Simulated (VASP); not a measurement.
# MnCl2 (Scacchite) (R-3m) in VASP: a series of runs

The runs below take MnCl2 (Scacchite) through single point, with PBEsol.

Program: VASP 6.6.1. These are calculated values, not measurements. Logs are shortened: lines on timing, memory, paths and dates and some standing lists are left out, and cuts for length are marked.

### 1 The cell of the first run

It takes space group R-3m (No. 166, trigonal). Conventional cell: a = 3.611 Å, b = 3.611 Å, c = 17.113 Å, α = 90.00°, β = 90.00°, γ = 120.00°. Within 3.3 Å of Mn (site symmetry -3m) lie 6 Cl at 2.53 Å. Within 3.3 Å of Cl (site symmetry 3m) lie 3 Mn at 2.53 Å.

### 2 Single point, PBEsol (volume scaled by 0.94)

INCAR

```
SYSTEM = MnCl2
PREC = Accurate
ENCUT = 520
EDIFF = 1E-6
ISMEAR = -1
SIGMA = 0.08
LREAL = .FALSE.
LASPH = .TRUE.
NELM = 80
ALGO = Normal
ISIF = 2
LWAVE = .FALSE.
LCHARG = .TRUE.
GGA = PS
LELF = .TRUE.
LVHAR = .TRUE.
NBANDS = 20
```

KPOINTS

```
regular mesh
0
G
  9 9 9
  0 0 0
```

POSCAR

```
MnCl2
1.0
    1.8053771984      1.0423350114      5.7044564397
   -1.8053771984      1.0423350114      5.7044564397
    0.0000000000     -2.0846700229      5.7044564397
Mn Cl
1 2
Direct
    0.0000000000      0.0000000000      0.0000000000
    0.2500000000      0.2500000000      0.2500000000
    0.7500000000      0.7500000000      0.7500000000
```

Potentials or basis: VASP PAW PBE potentials, release 64 (Mn_pv, Cl).

On the command line:

```
cat potpaw_PBE.64/Mn_pv/POTCAR potpaw_PBE.64/Cl/POTCAR > POTCAR
mpirun -np 1 vasp_std > vasp.out
```

OUTCAR:

```text
SYSTEM = MnCl2
   PREC = Accurate
   ENCUT = 520
   EDIFF = 1E-6
   ISMEAR = -1
   LREAL = .FALSE.
   LASPH = .TRUE.
   NELM = 80
   ISIF = 2
   GGA = PS

 ion  position               nearest neighbor table
   1  0.000  0.000  0.000-   3 2.53   2 2.53   3 2.53   3 2.53   2 2.53   2 2.53
   2  0.250  0.250  0.250-   1 2.53   1 2.53   1 2.53
   3  0.750  0.750  0.750-   1 2.53   1 2.53   1 2.53

  LATTYP: Found a trigonal (rhomboedric) cell.
 ALAT       =     6.0734399130
 COS(alpha) =     0.8232756376

  Lattice vectors:

 A1 = (   1.8053771984,   1.0423350114,   5.7044564397)
 A2 = (  -1.8053771984,   1.0423350114,   5.7044564397)
 A3 = (   0.0000000000,  -2.0846700229,   5.7044564397)

Analysis of symmetry for initial positions (statically):
=====================================================================
 Subroutine PRICEL returns:
 Original cell was already a primitive cell.

 Routine SETGRP: Setting up the symmetry group for a
 trigonal (rhombohedral) supercell.

 Subroutine GETGRP returns: Found 12 space group operations
 (whereof 12 operations were pure point group operations)
 out of a pool of 12 trial point group operations.

The static configuration has the point symmetry D_3d.

Analysis of symmetry for dynamics (positions and initial velocities):
=====================================================================
 Subroutine PRICEL returns:
 Original cell was already a primitive cell.

 Routine SETGRP: Setting up the symmetry group for a
 trigonal (rhombohedral) supercell.

 Subroutine GETGRP returns: Found 12 space group operations
 (whereof 12 operations were pure point group operations)
 out of a pool of 12 trial point group operations.

The dynamic configuration has the point symmetry D_3d.

 Subroutine INISYM returns: Found 12 space group operations
 (whereof 12 operations are pure point group operations),
 and found     1 'primitive' translations

----------------------------------------------------------------------------------------

                                     Primitive cell

  volume of cell :      64.4081

  direct lattice vectors                    reciprocal lattice vectors
     1.805377198  1.042335011  5.704456440     0.276950435  0.159897408  0.058433847
    -1.805377198  1.042335011  5.704456440    -0.276950435  0.159897408  0.058433847
     0.000000000 -2.084670023  5.704456440     0.000000000 -0.319794816  0.058433847

  length of vectors
     6.073439913  6.073439913  6.073439913     0.325089586  0.325089586  0.325089586

  position of ions in fractional coordinates (direct lattice)
     0.000000000  0.000000000  0.000000000
     0.250000000  0.250000000  0.250000000
     0.750000000  0.750000000  0.750000000

  ion indices of the primitive-cell ions
   primitive index   ion index
                 1           1
                 2           2
                 3           3

----------------------------------------------------------------------------------------

 KPOINTS: regular mesh

Automatic generation of k-mesh.
 Grid dimensions read from file:
 generate k-points for:    9    9    9

 Generating k-lattice:

  Cartesian coordinates                     Fractional coordinates (reciprocal lattice)
     0.030772271  0.017766379  0.006492650     0.111111111  0.000000000  0.000000000
    -0.030772271  0.017766379  0.006492650     0.000000000  0.111111111  0.000000000
     0.000000000 -0.035532757  0.006492650     0.000000000  0.000000000  0.111111111

  Length of vectors
     0.036121065  0.036121065  0.036121065

  Shift w.r.t. Gamma in fractional coordinates (k-lattice)
     0.000000000  0.000000000  0.000000000

 Subroutine IBZKPT returns following result:
 ===========================================

 Found     85 irreducible k-points:

 Following reciprocal coordinates:
            Coordinates               Weight
  0.000000  0.000000  0.000000      1.000000
  0.111111  0.000000  0.000000      6.000000
  0.222222  0.000000  0.000000      6.000000
  0.333333  0.000000  0.000000      6.000000
  0.444444  0.000000  0.000000      6.000000
  0.111111  0.111111  0.000000      6.000000
[... 16 lines left out ...]
 -0.333333  0.333333  0.000000      6.000000
  0.444444  0.444444  0.000000      6.000000
 [... further k-points ...]
   k-points           NKPTS =     85   k-points in BZ     NKDIM =     85   number of bands    NBANDS=     20
   number of dos      NEDOS =    301   number of ions     NIONS =      3
   total plane-waves  NPLWV = 110592
   dimension x,y,z NGX =    48 NGY =   48 NGZ =   48
   dimension x,y,z NGXF=    96 NGYF=   96 NGZF=   96
   ions per type =               1   2
   NGX,Y,Z   is equivalent  to a cutoff of  13.14, 13.14, 13.14 a.u.
   NGXF,Y,Z  is equivalent  to a cutoff of  26.28, 26.28, 26.28 a.u.
 SYSTEM =  MnCl2
   PREC   = accura    normal or accurate (medium, high low for compatibility)
   ISTART =      0    job   : 0-new  1-cont  2-samecut
   ICHARG =      2    charge: 1-file 2-atom 10-const
   ISPIN  =      1    spin polarized calculation?
   LNONCOLLINEAR =      F non collinear calculations
   LSORBIT =      F    spin-orbit coupling
   LASPH  =      T    aspherical Exc in radial PAW
   ENCUT  =  520.0 eV  38.22 Ry    6.18 a.u.  11.29 11.29 11.29*2*pi/ulx,y,z
   NELM   =     80;   NELMIN=  2; NELMDL= -5     # of ELM steps
   EDIFF  = 0.1E-05   stopping-criterion for ELM
   LREAL  =      F    real-space projection
   EDIFFG = 0.1E-04   stopping-criterion for IOM
   NSW    =      0    number of steps for IOM
   IBRION =     -1    ionic relax: 0-MD 1-quasi-New 2-CG
   NFREE  =      0    steps in history (QN), initial steepest desc. (CG)
   ISIF   =      2    stress and relaxation
   ISYM   =      2    0-nonsym 1-usesym 2-fastsym
   POTIM  = 0.5000    time-step for ionic-motion
   TEBEG  =    0.0;   TEEND  =   0.0 temperature during run
   PSTRESS=    0.0 pullay stress
   NELECT =      27.0000    total number of electrons
   NUPDOWN=      -1.0000    fix difference up-down
   EMIN   =  10.00;   EMAX   =-10.00  energy-range for DOS
   EFERMI =   0.00;   METHOD = LEGACY
   ISMEAR =    -1;   SIGMA  =   0.08  broadening in eV -4-tet -1-fermi 0-gaus
   EFERMI_NEDOS =   21; number of points for ismear=-14 and -15
   IALGO  =     38    algorithm
   IMIX   =      4    mixing-type and parameters
     AMIX     =   0.40;   BMIX     =  1.00
     AMIX_MAG =   1.60;   BMIX_MAG =  1.00
  volume/ion in A,a.u.               =      21.47       144.88
  Fermi-wavevector in a.u.,A,eV,Ry     =   1.225225  2.315339 20.424741  1.501176
  Thomas-Fermi vector in A             =   2.360271
   LORBIT       =      0    0 simple, 1 ext, 2 COOP (PROOUT), +10 PAW based schemes
   GGA     = PS    functional components
   LHFCALC =     F    Hartree Fock is set to
   AEXX    =    0.0000 exact exchange contribution
   IVDW    =     0    specifies the selected vdW correction
   LEPSILON=     F    determine dielectric tensor
   LRPA    =     F    only Hartree local field effects (RPA)
 non-spin polarized calculation
  energy-cutoff  :      520.00
  volume of cell :       64.41
 maximum number of plane-waves:      1755
 NGX is ok and might be reduce to    48
   NGX = 23   NGY = 23   NGZ = 23

 number of electron      27.0000008 magnetization

 Free energy of the ion-electron system (eV)
  ---------------------------------------------------
  ext. energy  EPLUGINS =         0.00000000
  ---------------------------------------------------
  free energy    TOTEN  =       -14.21993035 eV

  energy without entropy =      -14.06057201  energy(sigma->0) =      -14.14025118

 E-fermi :   3.7335     XC(G=0):  -9.5416

 val. band max:        3.7297665021   @ k =  -0.4444   0.3333   0.2222
 cond. band min:       3.7336779273   @ k =  -0.4444  -0.4444   0.1111
 fundamental gap:      0.0039114252
 Fermi energy:         3.7335396888

 k-point     1 :       0.0000    0.0000    0.0000
  band No.  band energies     occupation
      1     -44.0037      2.00000
      2     -43.9724      2.00000
      3     -43.9724      2.00000
      4     -12.9880      2.00000
      5     -12.1492      2.00000
      6      -2.5688      2.00000
[... 12 lines left out ...]
     19      11.8166      0.00000
     20      11.8166      0.00000

 k-point     2 :       0.1111    0.0000    0.0000
  band No.  band energies     occupation
      1     -44.0036      2.00000
      2     -43.9736      2.00000
      3     -43.9727      2.00000
      4     -12.9170      2.00000
      5     -12.1335      2.00000
      6      -2.4459      2.00000
[... 12 lines left out ...]
     19      11.2405      0.00000
     20      12.0911      0.00000

 k-point     3 :       0.2222    0.0000    0.0000
  band No.  band energies     occupation
      1     -44.0031      2.00000
      2     -43.9765      2.00000
      3     -43.9734      2.00000
      4     -12.7254      2.00000
      5     -12.0974      2.00000
      6      -2.1153      2.00000
[... 12 lines left out ...]
     19      10.7719      0.00000
     20      12.5630      0.00000

 k-point     4 :       0.3333    0.0000    0.0000
  band No.  band energies     occupation
      1     -44.0027      2.00000
      2     -43.9798      2.00000
      3     -43.9743      2.00000
      4     -12.4742      2.00000
      5     -12.0738      2.00000
      6      -1.8762      2.00000
[... 12 lines left out ...]
     19      11.5040      0.00000
     20      12.0479      0.00000

 k-point     5 :       0.4444    0.0000    0.0000
  band No.  band energies     occupation
      1     -44.0023      2.00000
      2     -43.9819      2.00000
      3     -43.9748      2.00000
      4     -12.2488      2.00000
      5     -12.1093      2.00000
      6      -2.2271      2.00000
[... 12 lines left out ...]
     19      11.1633      0.00000
     20      12.0026      0.00000
[... 353 lines left out ...]
      6      -2.3160      2.00000
[... 12 lines left out ...]
     19      11.1650      0.00000
     20      11.8018      0.00000

 k-point    22 :      -0.4444    0.3333   -0.0000
  band No.  band energies     occupation
      1     -44.0022      2.00000
      2     -43.9807      2.00000
      3     -43.9772      2.00000
      4     -12.1896      2.00000
      5     -12.0774      2.00000
      6      -2.2836      2.00000
[... 12 lines left out ...]
     19      10.6618      0.00000
     20      11.6355      0.00000

 k-point    23 :      -0.3333    0.3333    0.0000
  band No.  band energies     occupation
      1     -44.0021      2.00000
      2     -43.9793      2.00000
      3     -43.9793      2.00000
      4     -12.1076      2.00000
      5     -12.1076      2.00000
      6      -1.9749      2.00000
[... 12 lines left out ...]
     19      10.8476      0.00000
     20      11.8201      0.00000

 k-point    24 :       0.4444    0.4444    0.0000
  band No.  band energies     occupation
      1     -44.0023      2.00000
      2     -43.9819      2.00000
      3     -43.9748      2.00000
      4     -12.2640      2.00000
      5     -12.0870      2.00000
      6      -2.6016      2.00000
[... 12 lines left out ...]
     19      11.0004      0.00000
     20      12.0092      0.00000

 [... further k-points ...]

------------------------ aborting loop because EDIFF is reached ----------------------------------------

  FORCE on cell =-STRESS in cart. coord.  units (eV):
  Direction    XX          YY          ZZ          XY          YZ          ZX
  --------------------------------------------------------------------------------------
  -------------------------------------------------------------------------------------
  Total       -5.7435617     -5.7435617     -4.7753792      0.0000000      0.0000000      0.0000000
  in kB     -142.8733005   -142.8733005   -118.7893886      0.0000000      0.0000000      0.0000000
  external PRESSURE =    -134.8453299 kB  Pullay stress =       0.0000000 kB

 VOLUME and BASIS-vectors are now :
 -----------------------------------------------------------------------------
  energy-cutoff  :      520.00
  volume of cell :       64.41
      direct lattice vectors                 reciprocal lattice vectors
     1.805377198  1.042335011  5.704456440     0.276950435  0.159897408  0.058433847
    -1.805377198  1.042335011  5.704456440    -0.276950435  0.159897408  0.058433847
     0.000000000 -2.084670023  5.704456440     0.000000000 -0.319794816  0.058433847

 POSITION                                       TOTAL-FORCE (eV/Angst)
 -----------------------------------------------------------------------------------
      0.00000      0.00000      0.00000         0.000000     -0.000000      0.000000
      0.00000     -0.00000      4.27834         0.000000     -0.000000      1.861098
      0.00000     -0.00000     12.83503         0.000000      0.000000     -1.861098
 -----------------------------------------------------------------------------------
    total drift:                               -0.000000      0.000000      0.000000

  FREE ENERGIE OF THE ION-ELECTRON SYSTEM (eV)
  ---------------------------------------------------
  free  energy   TOTEN  =       -14.2199303453 eV

  energy  without entropy=      -14.0605720086  energy(sigma->0) =      -14.14025118
```

Wall time 4.5 min (1 thread of AMD EPYC 7R13 (Zen 3), shared host); peak memory 0.34 GiB.

What came out:

| Property | Result |
| --- | --- |
| Free energy | -14.2199 eV |
| Pressure | -13.5 GPa |
| Largest force | 1.861 eV/Å |

Forces on the atoms (eV/Å):
```
Mn   0.000  0.000  0.000
Cl   0.000  0.000  1.861
Cl   0.000  0.000 -1.861
```

Stress tensor (GPa, compression positive):
```
-14.29   0.00   0.00
  0.00 -14.29   0.00
  0.00   0.00 -11.88
```

Caveat: the cell differs from its parent crystal (volume scaled by 0.94); the PAW data sets were made with another functional, which shifts forces and pressure a little; an odd number of electrons without spin polarisation forces a metal; a magnetic or distorted state may lie lower; the run has no spin polarisation; semilocal functionals often make such compounds metallic where correlation or magnetic order opens a gap, which also shifts bond lengths. Spin polarisation is off, so any magnetic state and its effect on volume and gap are missing.

### 3 Single point, PBEsol

This run uses another cell than the first one, of 22.84 Å³/atom, 1.064 times its volume.

INCAR

```
PREC = Accurate ; ENCUT = 520
EDIFF = 1E-7 ; ISMEAR = -1
SIGMA = 0.08 ; LREAL = F
LASPH = T ; NELM = 80
ALGO = Normal ; ISIF = 2
LWAVE = F ; LCHARG = T
GGA = PS ; LELF = T
LVHAR = T ; NBANDS = 20
```

KPOINTS

```
regular mesh
0
Gamma
  9 9 9
```

POSCAR

```
MnCl2
1.0
    1.8430000000      1.0640565461      5.8233333333
   -1.8430000000      1.0640565461      5.8233333333
    0.0000000000     -2.1281130922      5.8233333333
Mn Cl
1 2
Direct
    0.0000000000      0.0000000000      0.0000000000
    0.2500000000      0.2500000000      0.2500000000
    0.7500000000      0.7500000000      0.7500000000
```

Potentials or basis: VASP PAW PBE potentials, release 64 (Mn_pv, Cl).

On the command line:

```
cat potpaw_PBE.64/Mn_pv/POTCAR potpaw_PBE.64/Cl/POTCAR > POTCAR
mpirun -np 1 vasp_std > vasp.out
```

Run time: 5.1 min. Hardware: 1 thread of AMD EPYC 7R13 (Zen 3), shared host; peak memory 0.34 GiB.

The run converged. Its results:

- Free energy: -13.8635 eV
- Pressure: -14.3 GPa
- Largest force: 2.001 eV/Å

Forces in eV/Å, atoms in the order of the input:
```
Mn   0.000  0.000  0.000
Cl   0.000  0.000  2.001
Cl   0.000  0.000 -2.001
```

Stress tensor (GPa, compression positive):
```
-15.06   0.00   0.00
  0.00 -15.06   0.00
  0.00   0.00 -12.82
```

Levels at points of the mesh, in eV from the Fermi level:
```csv
k point,band 12,band 13,band 14,band 15,band 16,band 17
"(0.00, 0.00, 0.00)",-0.46,-0.46,-0.25,0.55,0.55,2.66
```

Caveat: the PAW data sets were made with another functional, which shifts forces and pressure a little; an odd number of electrons without spin polarisation forces a metal; a magnetic or distorted state may lie lower; the run has no spin polarisation; semilocal functionals often make such compounds metallic where correlation or magnetic order opens a gap, which also shifts bond lengths. With open d or f shells a metallic result of PBEsol can be an artefact of self-interaction; +U or a hybrid may open a gap.
